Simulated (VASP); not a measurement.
# Cs8CdPb7Cl24 (a cell with a defect) in VASP: single point with PBE

Aim: the single point of Cs8CdPb7Cl24 (a cell with a defect) with PBE.

All numbers are computed with VASP 6.6.1; they aren't measurements. Logs are shortened: lines on timing, memory, paths and dates and some standing lists are left out, and cuts for length are marked.

## 1. The cell of the first run

The cell holds a defect, 40 atoms: a = 11.210 Å, b = 11.210 Å, c = 11.210 Å, α = 90.00°, β = 90.00°, γ = 90.00°.

## 2. Single point, PBE

INCAR

```
  PREC = Accurate
  ENCUT = 520
  EDIFF = 1E-6
  ISMEAR = 0
  SIGMA = 0.01
  LREAL = Auto
  LASPH = T
  NELM = 80
  ALGO = Normal
  ISIF = 2
  LWAVE = F
  LCHARG = T
  GGA = PE
  LELF = T
  LVHAR = T
  NBANDS = 201
  LUSENCCL = F
```

KPOINTS

```
Automatic mesh
0
Gamma
  2 2 2
```

POSCAR

```
Cs8CdPb7Cl24
1.0
   11.2100000000      0.0000000000      0.0000000000
    0.0000000000     11.2100000000      0.0000000000
    0.0000000000      0.0000000000     11.2100000000
Cs Cd Pb Cl
8 1 7 24
Direct
    0.0038873471      0.0038873471      0.0038873471
    0.0038873471      0.0038873471      0.4961126529
    0.0038873471      0.4961126529      0.0038873471
    0.0038873471      0.4961126529      0.4961126529
    0.4961126529      0.0038873471      0.0038873471
    0.4961126529      0.0038873471      0.4961126529
    0.4961126529      0.4961126529      0.0038873471
    0.4961126529      0.4961126529      0.4961126529
    0.2500000000      0.2500000000      0.2500000000
    0.2500000000      0.2500000000      0.7500000000
    0.2500000000      0.7500000000      0.2500000000
    0.2500000000      0.7500000000      0.7500000000
    0.7500000000      0.2500000000      0.2500000000
    0.7500000000      0.2500000000      0.7500000000
    0.7500000000      0.7500000000      0.2500000000
    0.7500000000      0.7500000000      0.7500000000
    0.2500000000      0.2500000000      0.0113350381
    0.2500000000      0.2500000000      0.4886649619
    0.2500000000      0.7500000000      0.0006285526
    0.2500000000      0.7500000000      0.4993714474
    0.7500000000      0.2500000000      0.0006285526
    0.7500000000      0.2500000000      0.4993714474
    0.7500000000      0.7500000000      0.0003817150
    0.7500000000      0.7500000000      0.4996182850
    0.0113350381      0.2500000000      0.2500000000
    0.0006285526      0.2500000000      0.7500000000
    0.0006285526      0.7500000000      0.2500000000
    0.0003817150      0.7500000000      0.7500000000
    0.4886649619      0.2500000000      0.2500000000
    0.4993714474      0.2500000000      0.7500000000
    0.4993714474      0.7500000000      0.2500000000
    0.4996182850      0.7500000000      0.7500000000
    0.2500000000      0.0113350381      0.2500000000
    0.2500000000      0.0006285526      0.7500000000
    0.2500000000      0.4886649619      0.2500000000
    0.2500000000      0.4993714474      0.7500000000
    0.7500000000      0.0006285526      0.2500000000
    0.7500000000      0.0003817150      0.7500000000
    0.7500000000      0.4993714474      0.2500000000
    0.7500000000      0.4996182850      0.7500000000
```

Potentials or basis: VASP PAW PBE potentials, release 64 (Cs_sv, Cd, Pb_d, Cl).

Run with:

```console
$ cat potpaw_PBE.64/Cs_sv/POTCAR potpaw_PBE.64/Cd/POTCAR potpaw_PBE.64/Pb_d/POTCAR potpaw_PBE.64/Cl/POTCAR > POTCAR
$ mpirun -np 1 vasp_std > vasp.out
```

OUTCAR:

```text
PREC = Accurate
   ENCUT = 520
   EDIFF = 1E-6
   ISMEAR = 0
   LREAL = Auto
   LASPH = T
   NELM = 80
   ISIF = 2
   GGA = PE

 ion  position               nearest neighbor table
   1  0.004  0.004  0.004-
   2  0.004  0.004  0.496-
   3  0.004  0.496  0.004-
   4  0.004  0.496  0.496-
   5  0.496  0.004  0.004-
   6  0.496  0.004  0.496-
   7  0.496  0.496  0.004-
   8  0.496  0.496  0.496-
   9  0.250  0.250  0.250-  17 2.68  18 2.68  25 2.68  29 2.68  33 2.68  35 2.68
  10  0.250  0.250  0.750-  26 2.80  30 2.80  34 2.80  36 2.80  17 2.93  18 2.93
  11  0.250  0.750  0.250-  19 2.80  20 2.80  27 2.80  31 2.80  33 2.93  35 2.93
  12  0.250  0.750  0.750-  28 2.80  32 2.80  19 2.81  20 2.81  34 2.81  36 2.81
  13  0.750  0.250  0.250-  21 2.80  22 2.80  37 2.80  39 2.80  25 2.93  29 2.93
  14  0.750  0.250  0.750-  38 2.80  40 2.80  26 2.81  30 2.81  21 2.81  22 2.81
  15  0.750  0.750  0.250-  23 2.80  24 2.80  27 2.81  31 2.81  37 2.81  39 2.81
  16  0.750  0.750  0.750-  23 2.81  24 2.81  28 2.81  32 2.81  38 2.81  40 2.81
  17  0.250  0.250  0.011-   9 2.68  10 2.93
[... 21 lines left out ...]
  39  0.750  0.499  0.250-  13 2.80  15 2.81
  40  0.750  0.500  0.750-  14 2.80  16 2.81

  LATTYP: Found a simple cubic cell.
 ALAT       =    11.2100000000

  Lattice vectors:

 A1 = (  11.2100000000,   0.0000000000,   0.0000000000)
 A2 = (   0.0000000000,  11.2100000000,   0.0000000000)
 A3 = (   0.0000000000,   0.0000000000,  11.2100000000)

Analysis of symmetry for initial positions (statically):
=====================================================================
 Subroutine PRICEL returns:
 Original cell was already a primitive cell.

 Routine SETGRP: Setting up the symmetry group for a
 simple cubic supercell.

 Subroutine GETGRP returns: Found 48 space group operations
 (whereof  6 operations were pure point group operations)
 out of a pool of 48 trial point group operations.

The static configuration has the point symmetry C_3v.
 The point group associated with its full space group is O_h .

Analysis of symmetry for dynamics (positions and initial velocities):
=====================================================================
 Subroutine PRICEL returns:
 Original cell was already a primitive cell.

 Routine SETGRP: Setting up the symmetry group for a
 simple cubic supercell.

 Subroutine GETGRP returns: Found 48 space group operations
 (whereof  6 operations were pure point group operations)
[... 162 lines left out ...]
   IBRION =     -1    ionic relax: 0-MD 1-quasi-New 2-CG
   NFREE  =      0    steps in history (QN), initial steepest desc. (CG)
   ISIF   =      2    stress and relaxation
   ISYM   =      2    0-nonsym 1-usesym 2-fastsym
   POTIM  = 0.5000    time-step for ionic-motion
   TEBEG  =    0.0;   TEEND  =   0.0 temperature during run
   PSTRESS=    0.0 pullay stress
   NELECT =     350.0000    total number of electrons
   NUPDOWN=      -1.0000    fix difference up-down
   EMIN   =  10.00;   EMAX   =-10.00  energy-range for DOS
   EFERMI =   0.00;   METHOD = LEGACY
   ISMEAR =     0;   SIGMA  =   0.01  broadening in eV -4-tet -1-fermi 0-gaus
   EFERMI_NEDOS =   21; number of points for ismear=-14 and -15
   IALGO  =     38    algorithm
   IMIX   =      4    mixing-type and parameters
     AMIX     =   0.40;   BMIX     =  1.00
     AMIX_MAG =   1.60;   BMIX_MAG =  1.00
  volume/ion in A,a.u.               =      35.22       237.66
  Fermi-wavevector in a.u.,A,eV,Ry     =   1.029181  1.944871 14.411484  1.059214
  Thomas-Fermi vector in A             =   2.163216
   LORBIT       =      0    0 simple, 1 ext, 2 COOP (PROOUT), +10 PAW based schemes
   GGA     = PE    functional components
   LHFCALC =     F    Hartree Fock is set to
   AEXX    =    0.0000 exact exchange contribution
   IVDW    =     0    specifies the selected vdW correction
   LEPSILON=     F    determine dielectric tensor
   LRPA    =     F    only Hartree local field effects (RPA)
 non-spin polarized calculation
 Gauss-broadening in eV      SIGMA  =   0.01
  energy-cutoff  :      520.00
  volume of cell :     1408.69
 maximum number of plane-waves:     37993
 NGX is ok and might be reduce to    84
   NGX = 41   NGY = 41   NGZ = 41

 number of electron     350.0000008 magnetization

 Free energy of the ion-electron system (eV)
  ---------------------------------------------------
  ext. energy  EPLUGINS =         0.00000000
  ---------------------------------------------------
  free energy    TOTEN  =      -137.01726353 eV

  energy without entropy =     -137.01726353  energy(sigma->0) =     -137.01726353

 E-fermi :   1.5167     XC(G=0):  -7.8037

 val. band max:        1.4128160481   @ k =   0.0000   0.0000   0.0000
 cond. band min:       2.8915435262   @ k =   0.5000   0.5000   0.5000
 fundamental gap:      1.4787274781
 Fermi energy:         1.5166693724

 k-point     1 :       0.0000    0.0000    0.0000
  band No.  band energies     occupation
      1     -19.6840      2.00000
      2     -19.6817      2.00000
      3     -19.6817      2.00000
      4     -19.6817      2.00000
      5     -19.6798      2.00000
      6     -19.6798      2.00000
[... 749 lines left out ...]
    186       5.5373      0.00000
    187       5.5373      0.00000
 [bands above 187 left out]

------------------------ aborting loop because EDIFF is reached ----------------------------------------

  FORCE on cell =-STRESS in cart. coord.  units (eV):
  Direction    XX          YY          ZZ          XY          YZ          ZX
  --------------------------------------------------------------------------------------
  -------------------------------------------------------------------------------------
  Total        9.8711495      9.8711495      9.8711495     -0.0000000      0.0000000      0.0000000
  in kB       11.2269419     11.2269419     11.2269419     -0.0000000      0.0000000      0.0000000
  external PRESSURE =      11.2269419 kB  Pullay stress =       0.0000000 kB

 VOLUME and BASIS-vectors are now :
 -----------------------------------------------------------------------------
  energy-cutoff  :      520.00
  volume of cell :     1408.69
      direct lattice vectors                 reciprocal lattice vectors
    11.210000000  0.000000000  0.000000000     0.089206066  0.000000000  0.000000000
     0.000000000 11.210000000  0.000000000     0.000000000  0.089206066  0.000000000
     0.000000000  0.000000000 11.210000000     0.000000000  0.000000000  0.089206066

 POSITION                                       TOTAL-FORCE (eV/Angst)
 -----------------------------------------------------------------------------------
      0.04358      0.04358      0.04358        -0.000611     -0.000611     -0.000611
      0.04358      0.04358      5.56142        -0.000611     -0.000611      0.000611
      0.04358      5.56142      0.04358        -0.000611      0.000611     -0.000611
      0.04358      5.56142      5.56142        -0.000611      0.000611      0.000611
      5.56142      0.04358      0.04358         0.000611     -0.000611     -0.000611
      5.56142      0.04358      5.56142         0.000611     -0.000611      0.000611
[... 32 lines left out ...]
      8.40750      5.59795      2.80250        -0.000000     -0.016993      0.000000
      8.40750      5.60072      8.40750        -0.000000     -0.007333      0.000000
 -----------------------------------------------------------------------------------
    total drift:                                0.000000     -0.000000      0.000000

  FREE ENERGIE OF THE ION-ELECTRON SYSTEM (eV)
  ---------------------------------------------------
  free  energy   TOTEN  =      -137.0172635264 eV

  energy  without entropy=     -137.0172635264  energy(sigma->0) =     -137.01726353
```

OSZICAR:

```text
N       E                     dE             d eps       ncg     rms          rms(c)
DAV:   1     0.346281865688E+04    0.34628E+04   -0.15204E+05  1608   0.157E+03
DAV:   2     0.444328311135E+03   -0.30185E+04   -0.29102E+04  1916   0.370E+02
DAV:   3    -0.119998826322E+03   -0.56433E+03   -0.56043E+03  2184   0.184E+02
DAV:   4    -0.143494819405E+03   -0.23496E+02   -0.23410E+02  2104   0.457E+01
DAV:   5    -0.144336432248E+03   -0.84161E+00   -0.84054E+00  2056   0.745E+00    0.157E+01
DAV:   6    -0.137269023379E+03    0.70674E+01   -0.14745E+01  2288   0.151E+01    0.112E+01
DAV:   7    -0.136908287194E+03    0.36074E+00   -0.63088E+00  2208   0.568E+00    0.618E+00
DAV:   8    -0.137038167104E+03   -0.12988E+00   -0.94066E-01  2152   0.338E+00    0.113E+00
DAV:   9    -0.137007811016E+03    0.30356E-01   -0.23481E-01  2080   0.175E+00    0.344E-01
DAV:  10    -0.137014626597E+03   -0.68156E-02   -0.29828E-02  1912   0.418E-01    0.268E-01
DAV:  11    -0.137016903930E+03   -0.22773E-02   -0.31170E-03  2120   0.187E-01    0.888E-02
DAV:  12    -0.137017228617E+03   -0.32469E-03   -0.61403E-04  2256   0.877E-02    0.273E-02
DAV:  13    -0.137017257928E+03   -0.29311E-04   -0.11680E-04  1912   0.258E-02    0.177E-02
DAV:  14    -0.137017260196E+03   -0.22682E-05   -0.93082E-06  1552   0.100E-02    0.141E-02
DAV:  15    -0.137017262974E+03   -0.27777E-05   -0.53210E-06  1512   0.641E-03    0.557E-03
DAV:  16    -0.137017263526E+03   -0.55275E-06   -0.10035E-06  1072   0.480E-03
   1 F= -.13701726E+03 E0= -.13701726E+03  d E =-.101730E-49
```

stdout:

```text
Offloading initialized ...    1 GPUs detected
 POSCAR found type information on POSCAR CsCdPbCl
 POSCAR found :  4 types and      40 ions
 scaLAPACK will be used selectively (only on CPU)
 LDA part: xc-table for (Slater+PW92), standard interpolation
 POSCAR, INCAR and KPOINTS ok, starting setup
 FFT: planning ... GRIDC
 FFT: planning ... GRID_SOFT
 FFT: planning ... GRID
 WAVECAR not read
 entering main loop
```

Run time: 1.7 min. Hardware: 1 × NVIDIA H100 80GB with 1 thread of AMD EPYC 7R13 (Zen 3), shared host; peak memory 2.3 GiB.

Results:

```yaml
Free_energy: -137.0173 eV
Pressure: 1.1 GPa
Largest_force: 0.032 eV/Å
Band_gap_on_the_k_mesh: 1.48 eV
```

Forces on the atoms (eV/Å):
```
Cs  -0.001 -0.001 -0.001
Cs  -0.001 -0.001  0.001
Cs  -0.001  0.001 -0.001
Cs  -0.001  0.001  0.001
Cs   0.001 -0.001 -0.001
Cs   0.001 -0.001  0.001
Cs   0.001  0.001 -0.001
Cs   0.001  0.001  0.001
Cd   0.000  0.000  0.000
Pb   0.000  0.000  0.000
Pb   0.000  0.000  0.000
Pb   0.000  0.000  0.000
Pb   0.000  0.000  0.000
Pb   0.000  0.000  0.000
Pb   0.000  0.000  0.000
Pb   0.000  0.000  0.000
Cl   0.000  0.000 -0.032
Cl   0.000  0.000  0.032
Cl   0.000  0.000  0.017
Cl   0.000  0.000 -0.017
Cl   0.000  0.000  0.017
Cl   0.000  0.000 -0.017
Cl   0.000  0.000  0.007
Cl   0.000  0.000 -0.007
Cl  -0.032  0.000  0.000
Cl   0.017  0.000  0.000
Cl   0.017  0.000  0.000
Cl   0.007  0.000  0.000
Cl   0.032  0.000  0.000
Cl  -0.017  0.000  0.000
Cl  -0.017  0.000  0.000
Cl  -0.007  0.000  0.000
Cl   0.000 -0.032  0.000
Cl   0.000  0.017  0.000
Cl   0.000  0.032  0.000
Cl   0.000 -0.017  0.000
Cl   0.000  0.017  0.000
Cl   0.000  0.007  0.000
Cl   0.000 -0.017  0.000
Cl   0.000 -0.007  0.000
```

Caveat: spin-orbit coupling is left out, which moves the levels of the heavy elements.
